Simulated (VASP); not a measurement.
# Sr8Cl15 (a cell with a defect) in VASP: a series of runs, part 2 of 2

VASP 6.6.1.

**4. Single point, LDA, collinear spin, twin_end start**

Contents of INCAR:

```
  ALGO = Normal
  EDIFF = 1E-7
  ENCUT = 520
  GGA = CA
  ISIF = 2
  ISMEAR = -1
  ISPIN = 2
  LASPH = T
  LCHARG = F
  LORBIT = 11
  LREAL = Auto
  LWAVE = F
  MAGMOM = 0.01 0.01 0.01 0.01 0.01 0.01 0.01 0.01 0 0 0.01 0 0.01 0 0.01 0 0.01 0 0.01 0 0.01 0.01 0.01
  NBANDS = 114
  NELM = 150
  NUPDOWN = 1.0
  PREC = Accurate
  SIGMA = 0.01
```

Contents of KPOINTS:

```
k-points
0
Gamma
  1 1 1
```

Contents of POSCAR:

```
Sr8Cl15
1.0
    0.0000000000      6.8019177600      6.8019177600
    6.8019177600      0.0000000000      6.8019177600
    6.8019177600      6.8019177600      0.0000000000
Sr Cl
8 15
Direct
    0.0014619540      0.0015397056      0.0008588280
    0.0014555190      0.0015748151      0.4954522047
    0.0014446528      0.4960704573      0.0009084626
   -0.0237418172      0.5081700236      0.5074702247
    0.4960108031      0.0014224848      0.0009393716
    0.5082818665     -0.0239653641      0.5075143360
    0.5082154296      0.5082321941     -0.0247853715
    0.5081836496      0.5082594028      0.5076170472
    0.1250343434      0.1251273817      0.1246656124
    0.3749135588      0.3747461594      0.8747414117
    0.1453329908      0.1451284777      0.6043390600
    0.3751154566      0.8753703083      0.3742021008
    0.1454397854      0.6050336777      0.1444904895
    0.3749322087      0.8755022240      0.8746507491
    0.1452442201      0.6052443170      0.6043841562
    0.8753682107      0.3751662244      0.3742810677
    0.6049966730      0.1454742702      0.1446446670
    0.8755389510      0.3749607734      0.8745574809
    0.6051315955      0.1453850222      0.6041881947
    0.8754304652      0.8752362138      0.3742412193
    0.6048356209      0.6047099713      0.1448110558
    0.8749195579      0.8751334192      0.8747084464
    0.6252508333      0.6251772790      0.6244968182
```

Potentials or basis: VASP PAW LDA potentials, release 64 (Sr_sv, Cl).

Run with:

```sh
$ cat potpaw_LDA.64/Sr_sv/POTCAR potpaw_LDA.64/Cl/POTCAR > POTCAR
$ mpirun -np 1 vasp_gam > vasp.out
```

OUTCAR:

```text
EDIFF = 1E-7
   ENCUT = 520
   GGA = CA
   ISIF = 2
   ISMEAR = -1
   ISPIN = 2
   LASPH = T
   LORBIT = 11
   LREAL = Auto
   NELM = 150
   NUPDOWN = 1.0
   PREC = Accurate

 ion  position               nearest neighbor table
   1  0.001  0.002  0.001-   9 2.91  20 2.93  18 2.93  14 2.93  22 2.98  17 3.12  13 3.12  11 3.12
                             5 4.76   3 4.76   2 4.76   6 4.81   7 4.81   4 4.81   4 4.81   7 4.81
   2  0.001  0.002  0.495-   9 2.91  20 2.93  16 2.93  12 2.93  22 2.98  11 3.12  15 3.12  19 3.12
                             3 4.76   5 4.76   1 4.76   6 4.81   8 4.81   4 4.81   4 4.81   8 4.81
[... 495 lines left out ...]
      6.90830     10.09220     10.09696        -0.443174      0.442504      0.441434
      0.01607      3.38021      3.38350        -0.104109      0.104020      0.105056
     10.09098      6.90936     10.09620         0.444237     -0.444661      0.444237
[... 15 lines left out ...]
     11.90228     11.90083     11.90372        -0.000901      0.000555      0.001272
      8.50018      8.50068      8.50531        -0.002626      0.000127      0.001182
 -----------------------------------------------------------------------------------
    total drift:                               -0.000292      0.001097      0.000370

  FREE ENERGIE OF THE ION-ELECTRON SYSTEM (eV)
  ---------------------------------------------------
  free  energy   TOTEN  =      -105.1652067042 eV

  energy  without entropy=     -105.1652067042  energy(sigma->0) =     -105.16520670

 total charge

# of ion       s       p       d       tot
------------------------------------------
    1        2.006   5.765   0.162   7.933
    2        2.006   5.765   0.162   7.933
    3        2.006   5.765   0.162   7.933
    4        2.011   5.783   0.208   8.001
    5        2.006   5.765   0.162   7.933
    6        2.011   5.783   0.208   8.002
[... 15 lines left out ...]
   22        1.598   3.541   0.000   5.139
   23        1.601   3.606   0.000   5.207
--------------------------------------------------
tot         39.979  99.620   1.480 141.079

 magnetization (x)

# of ion       s       p       d       tot
------------------------------------------
    1        0.010   0.000   0.000   0.011
    2        0.010   0.000   0.000   0.011
    3        0.010   0.000   0.000   0.011
    4        0.007   0.000   0.006   0.013
    5        0.010   0.000   0.000   0.011
    6        0.007   0.000   0.005   0.012
[... 15 lines left out ...]
   22        0.013  -0.005   0.000   0.008
   23        0.010  -0.002   0.000   0.008
--------------------------------------------------
tot          0.171  -0.040   0.023   0.154
```

OSZICAR:

```text
N       E                     dE             d eps       ncg     rms          rms(c)
DAV:   1     0.225216580049E+04    0.22522E+04   -0.93986E+04   456   0.154E+03
DAV:   2     0.191180863973E+03   -0.20610E+04   -0.19985E+04   702   0.358E+02
DAV:   3    -0.944116257595E+02   -0.28559E+03   -0.28370E+03   560   0.134E+02
DAV:   4    -0.106899666508E+03   -0.12488E+02   -0.12445E+02   632   0.291E+01
DAV:   5    -0.107605807990E+03   -0.70614E+00   -0.70558E+00   744   0.583E+00    0.491E+01
DAV:   6    -0.105451984285E+03    0.21538E+01   -0.54576E+00   552   0.515E+00    0.317E+01
DAV:   7    -0.105187392260E+03    0.26459E+00   -0.24960E+00   632   0.377E+00    0.121E+01
DAV:   8    -0.105187086583E+03    0.30568E-03   -0.16151E-01   656   0.106E+00    0.199E+00
DAV:   9    -0.105163052516E+03    0.24034E-01   -0.11714E-01   528   0.721E-01    0.630E-01
DAV:  10    -0.105164678058E+03   -0.16255E-02   -0.81740E-03   608   0.223E-01    0.246E-01
DAV:  11    -0.105165014957E+03   -0.33690E-03   -0.47306E-04   688   0.602E-02    0.967E-02
DAV:  12    -0.105165140842E+03   -0.12589E-03   -0.25788E-04   624   0.387E-02    0.498E-02
DAV:  13    -0.105165190217E+03   -0.49375E-04   -0.38154E-05   560   0.151E-02    0.259E-02
DAV:  14    -0.105165201903E+03   -0.11686E-04   -0.96254E-06   640   0.733E-03    0.122E-02
DAV:  15    -0.105165206096E+03   -0.41929E-05   -0.29122E-06   528   0.403E-03    0.549E-03
DAV:  16    -0.105165206543E+03   -0.44707E-06   -0.31888E-07   440   0.161E-03    0.254E-03
DAV:  17    -0.105165206679E+03   -0.13591E-06   -0.34327E-07   440   0.133E-03    0.137E-03
DAV:  18    -0.105165206704E+03   -0.25097E-07   -0.43196E-08   312   0.526E-04
   1 F= -.10516521E+03 E0= -.10516521E+03  d E =-.511555E-11  mag=     1.0000
```

It took 3 min on 1 thread of AMD EPYC 9R14 (Zen 4), shared host; peak memory 0.57 GiB.

What came out:

```
Free energy                                           : -105.1652 eV
Pressure                                              : 1.1 GPa
Largest force                                         : 0.770 eV/Å
Net moment                                            : 1.00 μB per cell
Valence electrons inside the program's atomic spheres : Sr 7.93, 8.00; Cl 5.16, 5.14, 5.21
```

Forces in eV/Å, atoms in the order of the input:
```
Sr  -0.104 -0.104 -0.104
Sr   0.105  0.105 -0.105
Sr   0.104 -0.104  0.105
Sr  -0.443  0.443  0.441
Sr  -0.104  0.104  0.105
Sr   0.444 -0.445  0.444
Sr   0.444  0.445 -0.445
Sr  -0.445 -0.444 -0.444
Cl   0.000  0.000  0.000
Cl   0.002  0.000 -0.030
Cl   0.001 -0.002 -0.237
Cl   0.001 -0.034 -0.001
Cl   0.001 -0.237 -0.001
Cl   0.032  0.001 -0.001
Cl   0.237  0.000  0.001
Cl  -0.035  0.000 -0.002
Cl  -0.237  0.001 -0.001
Cl   0.001  0.032 -0.002
Cl  -0.002  0.238  0.000
Cl   0.002  0.000  0.034
Cl   0.000  0.000  0.239
Cl  -0.001  0.001  0.001
Cl  -0.003  0.000  0.001
```

Caveat: the total moment is fixed, so each spin has its own Fermi level.
